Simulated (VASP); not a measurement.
# Ba3Sr (P1) in VASP: further runs, part 2 of 2

VASP 6.6.1. Earlier steps stand in the parts before.

### 5 Single point, r2SCAN

This run uses another cell than the first one, of 63.77 Å³/atom.

POSCAR

```
Ba3Sr
1.0
   -0.0444300000      5.0072400000      4.9244400000
    5.2163100000     -0.1103300000      4.9903400000
    5.0563400000      4.9131600000      0.0496500000
Ba Sr
3 1
Direct
    0.2524100000      0.2483700000      0.2521500000
    0.7455300000      0.7566200000      0.7502000000
    0.4946900000      0.5053300000      0.5002000000
    0.9977493826      0.9964895723      0.0026394881
```

INCAR.step1

```
SYSTEM = Ba3Sr
PREC = Accurate
ENCUT = 520
ISMEAR = 1
SIGMA = 0.15
LREAL = .FALSE.
LASPH = .TRUE.
NELM = 100
NBANDS = 28
GGA = PE
ALGO = Normal
EDIFF = 1E-4
LWAVE = .TRUE.
LCHARG = .FALSE.
```

INCAR.step2

```
SYSTEM = Ba3Sr
PREC = Accurate
ENCUT = 520
EDIFF = 1E-6
ISMEAR = 1
SIGMA = 0.15
LREAL = .FALSE.
LASPH = .TRUE.
NELM = 100
ALGO = Normal
ISIF = 2
LWAVE = .FALSE.
LCHARG = .TRUE.
METAGGA = R2SCAN
LMIXTAU = .TRUE.
LELF = .TRUE.
LVHAR = .TRUE.
NBANDS = 28
ISTART = 1
```

KPOINTS

```
regular mesh
0
G
  3 3 3
  0 0 0
```

On the command line:

```
$ cat potpaw_PBE.64/Ba_sv/POTCAR potpaw_PBE.64/Sr_sv/POTCAR > POTCAR
$ cp INCAR.step1 INCAR
$ mpirun -np 1 vasp_std > vasp.out
$ cp INCAR.step2 INCAR
$ mpirun -np 1 vasp_std > vasp.out
```

Run time: 5.4 min. Hardware: 1 thread of Intel Xeon 6975P-C (Granite Rapids), shared host; peak memory 0.45 GiB.

It converged, with:

- Free energy: -94.4263 eV
- Pressure: -0.3 GPa
- Largest force: 0.064 eV/Å

Forces in eV/Å, atoms in the order of the input:
```
Ba   0.015 -0.055 -0.029
Ba  -0.032  0.014 -0.026
Ba  -0.011  0.040  0.007
Sr   0.028  0.001  0.048
```

Stress tensor (GPa, compression positive):
```
-0.46  0.49 -0.27
 0.49 -0.24  0.01
-0.27  0.01 -0.06
```

Levels at points of the mesh, in eV from the Fermi level:
```csv
k point,band 16,band 17,band 18,band 19,band 20,band 21,band 22,band 23,band 24,band 25
"(0.00, 0.00, 0.00)",-14.68,-3.18,-0.58,-0.51,0.06,0.20,0.24,0.51,0.67,0.71
```

Caveat: the k points lie up to 0.37 Å⁻¹ apart; the PAW data sets were made with another functional, which shifts forces and pressure a little; spin-orbit coupling is left out, which moves the levels of the heavy elements.

### 6 Single point, r2SCAN

This run uses another cell than the first one, of 63.77 Å³/atom.

POSCAR, as its differences from that of step 5:

```diff
@@ -11,2 +11,2 @@
     0.4946900000      0.5053300000      0.5002000000
-    0.9977493826      0.9964895723      0.0026394881
+    0.9998024696      0.9984917108      0.0005920475
```

INCAR.step1

```
ALGO     = Normal         # electronic algorithm
EDIFF    = 1E-4           # SCF threshold, eV
ENCUT    = 520            # plane-wave cutoff, eV
GGA      = PE             # functional
ISMEAR   = 1              # smearing method
LASPH    = True           # aspherical terms in the spheres
LCHARG   = False          # write CHGCAR
LREAL    = False          # projectors in reciprocal space
LWAVE    = True           # write WAVECAR
NBANDS   = 28             # bands
NELM     = 80             # most SCF steps
PREC     = Accurate       # precision mode
SIGMA    = 0.15           # smearing width, eV
```

INCAR.step2

```
ALGO     = Normal         # electronic algorithm
EDIFF    = 1E-6           # SCF threshold, eV
ENCUT    = 520            # plane-wave cutoff, eV
ISIF     = 2              # what is computed and relaxed
ISMEAR   = 1              # smearing method
ISTART   = 1            
LASPH    = True           # aspherical terms in the spheres
LCHARG   = False          # write CHGCAR
LMIXTAU  = True         
LREAL    = False          # projectors in reciprocal space
LWAVE    = False          # write WAVECAR
METAGGA  = R2SCAN         # meta-GGA
NBANDS   = 28             # bands
NELM     = 80             # most SCF steps
PREC     = Accurate       # precision mode
SIGMA    = 0.15           # smearing width, eV
```

KPOINTS

```
k-points
0
Gamma
  3 3 3
```

Potentials or basis: VASP PAW PBE potentials, release 64 (Ba_sv, Sr_sv).

On the command line:

```
$ cat potpaw_PBE.64/Ba_sv/POTCAR potpaw_PBE.64/Sr_sv/POTCAR > POTCAR
$ cp INCAR.step1 INCAR
$ mpirun -np 1 vasp_std > vasp.out
$ cp INCAR.step2 INCAR
$ mpirun -np 1 vasp_std > vasp.out
```

OUTCAR:

```text
EDIFF = 1E-6
   ENCUT = 520
   ISIF = 2
   ISMEAR = 1
   ISTART = 1
   LASPH = True
   LREAL = False
   METAGGA = R2SCAN
   NELM = 80
   PREC = Accurate

 ion  position               nearest neighbor table
   1  0.252  0.248  0.252-   4 4.26   3 4.28   3 4.32   4 4.35   4 4.37   3 4.42   3 4.43   4 4.46

   2  0.746  0.757  0.750-   4 4.27   3 4.27   4 4.31   3 4.34   4 4.36   3 4.38   3 4.45   4 4.51

[... 630 lines left out ...]
  FORCE on cell =-STRESS in cart. coord.  units (eV):
  Direction    XX          YY          ZZ          XY          YZ          ZX
  --------------------------------------------------------------------------------------
  -------------------------------------------------------------------------------------
  Total       -0.7277351     -0.3753664     -0.1038351      0.7812982      0.0123731     -0.4352389
  in kB       -4.5707237     -2.3575830     -0.6521623      4.9071397      0.0777125     -2.7336274
  external PRESSURE =      -2.5268230 kB  Pullay stress =       0.0000000 kB

 VOLUME and BASIS-vectors are now :
 -----------------------------------------------------------------------------
  energy-cutoff  :      520.00
  volume of cell :      255.09
      direct lattice vectors                 reciprocal lattice vectors
    -0.044430000  5.007240000  4.924440000    -0.096136676  0.097900930  0.102654351
     5.216310000 -0.110330000  4.990340000     0.093871369 -0.097618613  0.100106922
     5.056340000  4.913160000  0.049650000     0.100085533  0.101567278 -0.102372033

 POSITION                                       TOTAL-FORCE (eV/Angst)
 -----------------------------------------------------------------------------------
      2.55932      2.47533      2.49495         0.013726     -0.055324     -0.015704
      7.70691      7.33542      7.48436        -0.032998      0.014806     -0.012880
      5.14316      4.87884      4.98267        -0.010383      0.039516      0.008819
      5.16701      4.89900      9.90631         0.029655      0.001002      0.019764
 -----------------------------------------------------------------------------------
    total drift:                                0.000001     -0.000865     -0.000205

  FREE ENERGIE OF THE ION-ELECTRON SYSTEM (eV)
  ---------------------------------------------------
  free  energy   TOTEN  =       -94.4269530606 eV

  energy  without entropy=      -94.4430054124  energy(sigma->0) =      -94.43230384
```

OUTCAR.step1:

```text
EDIFF = 1E-4
   ENCUT = 520
   GGA = PE
   ISMEAR = 1
[... 659 lines left out ...]
      2.55932      2.47533      2.49495         0.007777     -0.044424     -0.013958
      7.70691      7.33542      7.48436        -0.026377      0.005209     -0.013653
      5.14316      4.87884      4.98267        -0.005929      0.034020      0.010029
      5.16701      4.89900      9.90631         0.024529      0.005196      0.017582
 -----------------------------------------------------------------------------------
    total drift:                                0.000218     -0.000573     -0.000079

  FREE ENERGIE OF THE ION-ELECTRON SYSTEM (eV)
  ---------------------------------------------------
  free  energy   TOTEN  =        -7.3578759987 eV

  energy  without entropy=       -7.3722008165  energy(sigma->0) =       -7.36265094
```

Wall time 4.5 min (1 thread of Intel Xeon 6975P-C (Granite Rapids), shared host); peak memory 0.45 GiB.

Results:

* Free energy: -94.4270 eV
* Pressure: -0.3 GPa
* Largest force: 0.059 eV/Å

Forces in eV/Å, atoms in the order of the input:
```
Ba   0.014 -0.055 -0.016
Ba  -0.033  0.015 -0.013
Ba  -0.010  0.040  0.009
Sr   0.030  0.001  0.020
```

Stress tensor (GPa, compression positive):
```
-0.46  0.49 -0.27
 0.49 -0.24  0.01
-0.27  0.01 -0.07
```

Levels at points of the mesh, in eV from the Fermi level:
```
           k point  band 16  band 17  band 18  band 19  band 20  band 21  band 22  band 23  band 24  band 25
(0.00, 0.00, 0.00)   -14.68    -3.18    -0.58    -0.51     0.06     0.20     0.24     0.51     0.67     0.71
```

Caveat: the k points lie up to 0.37 Å⁻¹ apart; the PAW data sets were made with another functional, which shifts forces and pressure a little; spin-orbit coupling is left out, which moves the levels of the heavy elements.

### 7 Summary

| cell | pressure (GPa) | largest force (eV/Å) |
| --- | --- | --- |
| a = 7.011, b = 7.208, c = 7.039 Å, angles 59.2, 60.2, 62.0°, 4 atoms, atomic positions A | -0.2 | 0.06 |
| a = 7.023, b = 7.220, c = 7.050 Å, angles 59.2, 60.2, 62.0°, 4 atoms, atomic positions A | -0.3 | 0.06 |
| a = 7.023, b = 7.220, c = 7.050 Å, angles 59.2, 60.2, 62.0°, 4 atoms, atomic positions B | -0.3 | 0.06 |
| a = 7.023, b = 7.220, c = 7.050 Å, angles 59.2, 60.2, 62.0°, 4 atoms, atomic positions C | -0.3 | 0.06 |
| a = 7.023, b = 7.220, c = 7.050 Å, angles 59.2, 60.2, 62.0°, 4 atoms, atomic positions D | -0.3 | 0.06 |

Alike in all rows: task single point; level r2SCAN; potentials or basis VASP PAW PBE potentials, release 64 (Ba_sv, Sr_sv); no spin polarisation; k mesh 3 × 3 × 3; cutoff (eV) 520; smearing methfessel-paxton 0.15 eV.

Caveats: all runs use coarse meshes; the PAW data sets were made with another functional, which shifts forces and pressure a little; spin-orbit coupling is left out, which moves the levels of the heavy elements.

Total energies depend on the potentials used, so only differences within one code and one set of settings carry meaning.
